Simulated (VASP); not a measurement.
# Hf8AlO16 (a cell with a defect) in VASP: a series of runs, part 2 of 2

VASP 6.6.1.

## 4. Single point, PBE

Contents of INCAR:

```
SYSTEM = Hf8AlO16
PREC = Accurate
ENCUT = 520
EDIFF = 1E-6
ISMEAR = -1
SIGMA = 0.01
LREAL = .False.
LASPH = .True.
NELM = 120
ALGO = Normal
ISIF = 2
LWAVE = .False.
LCHARG = .False.
GGA = PE
NELECT = 178.0
NBANDS = 108
GGA_COMPAT = .False.
```

Contents of KPOINTS:

```
regular mesh
0
Gamma
  1 1 1
  0 0 0
```

Contents of POSCAR:

```
Hf8AlO16
1.0
    0.0000000000      5.0697034800      5.1017273300
    5.2943205200      0.0000000000      5.1017273300
    5.2943205200      5.0697034800      0.0000000000
Hf O Al
8 16 1
Direct
    0.2490352252      0.0165630051      0.0094637652
    0.7494461958      0.5043329791      0.5489925921
    0.2997376224      0.4535506647      0.9662435602
    0.7754366476      0.9482069627      0.4914084496
    0.2288740085      0.0296574880      0.4907397952
    0.7357566387      0.5129621822      0.0340562487
    0.2428394280      0.4904931316      0.4830014025
    0.7365566432      1.0226318676      0.9370247159
    0.0513730016      0.3237329893      0.0456138760
    0.5274263610      0.8189622040      0.5569024157
    0.4198275787      0.4492036971      0.6571929188
    0.9053441281      1.0128721470      0.1167100521
    0.1108867048      0.3848821666      0.3373090018
    0.5999284349      0.8871566270      0.8517976251
    0.3112376638      0.6629239373      0.1137555480
    0.8569900371      0.1445220405      0.6008446541
    0.1335838340      0.8542155509      0.4079632463
    0.6334928992      0.3584755168      0.9046523431
    0.4059469673      0.0887559132      0.1406195694
    0.9024065844      0.5623544531      0.6979460204
    0.2132912771      0.1547952979      0.7026814726
    0.7353991084      0.6714452930      0.2088111779
    0.0656931033      0.7677087942      0.8827949670
    0.5797900374      0.2871829766      0.3333247007
    0.9991872298      0.7167588982      0.1876921208
```

Run with:

```sh
$ cat potpaw_PBE.64/Hf_pv/POTCAR potpaw_PBE.64/O/POTCAR potpaw_PBE.64/Al/POTCAR > POTCAR
$ mpirun -np 1 vasp_gam > vasp.out
```

Wall time 2.5 min (1 thread of Intel Xeon (Emerald Rapids), shared host); peak memory 0.41 GiB.

It converged, with:

```yaml
Free_energy: -248.7484 eV
Largest_force: 0.122 eV/Å
```

Forces in eV/Å, atoms in the order of the input:
```
Hf   0.048 -0.020  0.023
Hf   0.072  0.009 -0.046
Hf  -0.080  0.032 -0.037
Hf  -0.003  0.019 -0.023
Hf   0.026 -0.049  0.047
Hf  -0.071  0.019  0.042
Hf   0.004  0.034 -0.047
Hf   0.013 -0.042  0.007
O   -0.035 -0.020  0.029
O   -0.048 -0.019  0.039
O    0.057 -0.022 -0.020
O    0.002 -0.001  0.006
O   -0.014  0.079 -0.027
O    0.049  0.040  0.028
O    0.044  0.037  0.033
O    0.061  0.099 -0.010
O    0.017 -0.027 -0.011
O   -0.051 -0.104 -0.036
O   -0.028 -0.051  0.025
O   -0.018 -0.054  0.006
O   -0.023  0.014  0.017
O   -0.023  0.004 -0.023
O   -0.012  0.022 -0.023
O    0.011 -0.004  0.033
Al   0.001  0.007 -0.031
```

Levels at points of the mesh, in eV from the Fermi level:
| k point | band 86 | band 87 | band 88 | band 89 | band 90 | band 91 | band 92 | band 93 |
| --- | --- | --- | --- | --- | --- | --- | --- | --- |
| (0.00, 0.00, 0.00) | -3.16 | -2.99 | -2.86 | -0.36 | 1.54 | 1.72 | 1.94 | 1.95 |

Caveat: the k points lie up to 1.06 Å⁻¹ apart, too coarse for converged energies, forces and pressures; the cell carries a net charge on a neutralising background, which shifts energy and pressure; the cell is charged against a uniform background, so pressure and absolute levels hang on convention; spin-orbit coupling is left out, which moves the levels of the heavy elements.

## 5. Single point, PBE, collinear spin

Contents of INCAR:

```
SYSTEM = Hf8AlO16
PREC = Accurate
ENCUT = 520
EDIFF = 1E-6
ISMEAR = -1
SIGMA = 0.01
LREAL = .FALSE.
LASPH = .TRUE.
NELM = 200
ALGO = Normal
ISIF = 2
LWAVE = .FALSE.
LCHARG = .FALSE.
ISPIN = 2
MAGMOM = 0.01 0.1 0.06 0 0.01 0.08 0.02 0.01 0.01 0.01 0.02 0.01 0.02 0 0.02 0 0 0.01 0 0.01 0 0 0.01 0 0.01
LORBIT = 11
NUPDOWN = 1.0
LMAXMIX = 4
GGA = PE
NBANDS = 112
GGA_COMPAT = .FALSE.
```

Contents of KPOINTS:

```
regular mesh
0
G
  1 1 1
  0 0 0
```

Contents of POSCAR:

```
Hf8AlO16
1.0
    0.0000000000      5.0697034800      5.1017273300
    5.2943205200      0.0000000000      5.1017273300
    5.2943205200      5.0697034800      0.0000000000
Hf O Al
8 16 1
Direct
    0.2322240216      0.0190818434      0.0134652982
    0.6765449836      0.5341204637      0.5953311775
    0.3446764490      0.4554241319      0.9650784561
    0.7774054505      0.9986765339      0.4720409964
    0.2317806807      0.0432671431      0.4756727264
    0.7079400413      0.5421148102      0.0018677441
    0.2439583872      0.5121972735      0.4677568076
    0.7541499267      1.0034718394      0.9501503414
   -0.0031361315      0.3100723707      0.1035149805
    0.5317294137      0.8731069361      0.5145980531
    0.3941945238      0.4390595341      0.6774350146
    0.9162046303      0.9124215186      0.1826122970
    0.1583066942      0.3796401270      0.3223819712
    0.6029764846      0.9086072401      0.8316912487
    0.3476243386      0.6652602524      0.1069923878
    0.8613114771      0.1503870450      0.6022899010
    0.1462325179      0.8570337621      0.4081438891
    0.6952723621      0.3078792509      0.9323926547
    0.4063473916      0.1048449617      0.1167674238
    0.8991610734      0.6002996984      0.6524127082
    0.1824757540      0.1499626321      0.7221657143
    0.6573126388      0.6757227354      0.2282659789
    0.0477817970      0.7208545385      0.9110375933
    0.5631998179      0.2933884937      0.3460127264
    0.9387319555      0.5786064868      0.2112416126
```

Run with:

```sh
$ cat potpaw_PBE.64/Hf_pv/POTCAR potpaw_PBE.64/O/POTCAR potpaw_PBE.64/Al/POTCAR > POTCAR
$ mpirun -np 1 vasp_gam > vasp.out
```

Run time: 5.1 min. Hardware: 1 thread of Intel Xeon (Emerald Rapids), shared host; peak memory 0.53 GiB.

It converged, with:

```yaml
Free_energy: -239.4716 eV
Pressure: 9.3 GPa
Largest_force: 0.158 eV/Å
Net_moment: 1.00 μB per cell
Site_moments: Hf +0.01, +0.23, +0.14, +0.02, +0.18, +0.04 (each value once); O +0.01, -0.00, +0.02, +0.00 (each value once); Al +0.01 μB
Valence_electrons_inside_the_program's_atomic_spheres: Hf 8.31, 8.71, 8.75, 8.29, 8.48, 8.45, 8.38, 8.54; O 5.03, 5.13, 5.11, 5.05, 5.21, 5.10, 5.12, 5.09, 5.14, 5.07 (each value once); Al 0.86
```

Forces on the atoms (eV/Å):
```
Hf   0.006  0.038  0.008
Hf   0.133  0.038 -0.077
Hf  -0.079  0.053 -0.001
Hf  -0.008 -0.027 -0.037
Hf   0.018 -0.045  0.087
Hf   0.013 -0.042 -0.045
Hf  -0.049 -0.004  0.020
Hf   0.033 -0.072 -0.009
O   -0.050 -0.055 -0.021
O   -0.007 -0.018 -0.027
O    0.061 -0.014  0.057
O    0.062 -0.022  0.025
O   -0.052  0.125  0.002
O   -0.007  0.069  0.014
O    0.010  0.051  0.028
O   -0.026  0.070 -0.045
O    0.011 -0.020 -0.005
O    0.010 -0.103 -0.021
O   -0.011 -0.039  0.028
O   -0.008 -0.028 -0.015
O   -0.023  0.059 -0.010
O   -0.051 -0.051 -0.030
O    0.032  0.009  0.030
O    0.026  0.039  0.003
Al  -0.042 -0.010  0.040
```

Stress tensor (GPa, compression positive):
```
10.46 -2.05 -5.76
-2.05  7.70 -0.01
-5.76 -0.01  9.71
```

Caveat: the k points lie up to 1.06 Å⁻¹ apart, too coarse for converged energies, forces and pressures; spin-orbit coupling is left out, which moves the levels of the heavy elements; the total moment is fixed, so each spin has its own Fermi level and the state may be an excited one.
